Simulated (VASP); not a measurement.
Here is a VASP 6.6.1 calculation.

The input INCAR:

```
PREC = Accurate
ENCUT = 520
EDIFF = 1E-7
ISMEAR = -1
SIGMA = 0.05
LREAL = Auto
LASPH = T
NELM = 100
ALGO = Normal
ISIF = 2
LWAVE = F
LCHARG = F
GGA = PE
IVDW = 12
NBANDS = 98
NELECT = 168.0
```

File KPOINTS:

```
Automatic mesh
0
Gamma
  1 1 1
```

File POSCAR:

```
Rb3Ge4Br12
1.0
   -6.2752220000     -7.6016960000      0.0000000000
    6.2752220000     -7.6016960000      0.0000000000
   -2.2651010000      0.0000000000      7.9938110000
Rb Ge Br
3 4 12
Direct
    0.9482734244      0.2967776800      0.6630254331
    0.4722877376      0.8852645770      0.6902214726
    0.4914411868      0.1089248368      0.2571739562
    0.1207661656      0.1731813956      0.0915708415
    0.9984982783      0.7892738189      0.9938939012
    0.6576265499      0.5884111764      0.0257198976
    0.4943901487      0.3685488586      1.0004489723
    0.8700577915      0.3616673393      0.0996145643
    0.1399265151      0.5288979157      0.9326214993
    0.7758358070      0.7170415719      0.7795030430
    0.8552935516      0.0371651839      0.2991314155
    0.1069234964      0.9321604133      0.8064739084
    0.2377469007      0.3608695133      0.2664436275
    0.2842273202      0.9469979222      0.1028795902
    0.5955758877      0.1372474191      0.8716993684
    0.3002007610      0.1377409826      0.6413086324
    0.4005210843      0.6308408644      0.2186691679
    0.6055102336      0.4392566185      0.7273501963
    0.6369410312      0.8383481674      0.2545469239
```

Potentials or basis: VASP PAW PBE potentials, release 64 (Rb_sv, Ge_d, Br).

Launch:

```bash
$ cat potpaw_PBE.64/Rb_sv/POTCAR potpaw_PBE.64/Ge_d/POTCAR potpaw_PBE.64/Br/POTCAR > POTCAR
$ mpirun -np 1 vasp_gam > vasp.out
```

What does it give for the band gap on the k mesh?

1.30 eV, direct.

Predict the largest force.

2.497 eV/Å.

Predict the dispersion energy per atom.

-0.184 eV.

Forces in eV/Å, atoms in the order of the input:
```
Rb  -0.354 -0.153 -0.181
Rb  -1.192  0.602 -0.204
Rb   0.888 -0.995  0.630
Ge   0.115  0.108 -0.196
Ge   0.210  0.459  0.207
Ge   0.311 -1.162  0.927
Ge   1.580 -0.146  0.406
Br   0.839  0.443  0.096
Br   0.255 -0.457 -0.308
Br  -0.418 -0.356  0.285
Br  -0.173 -1.219 -0.110
Br   0.331  0.672 -0.488
Br   0.208  0.614 -0.150
Br  -0.491  0.118  0.396
Br  -1.994  0.787 -0.797
Br   1.334 -0.414 -0.015
Br   0.167 -0.296  0.226
Br   0.552  0.255 -0.247
Br  -2.169  1.141 -0.478
```

Caveat: the cell carries a net charge on a neutralising background, which shifts energy and pressure; the cell is charged against a uniform background, so pressure and absolute levels hang on convention.

Time and hardware: the PBE+D3(BJ) single point behind this (19 atoms in its input) took 3.1 min of wall time on one MPI rank of Intel Xeon 6975P-C (Granite Rapids). The host was shared, so the time is rough.
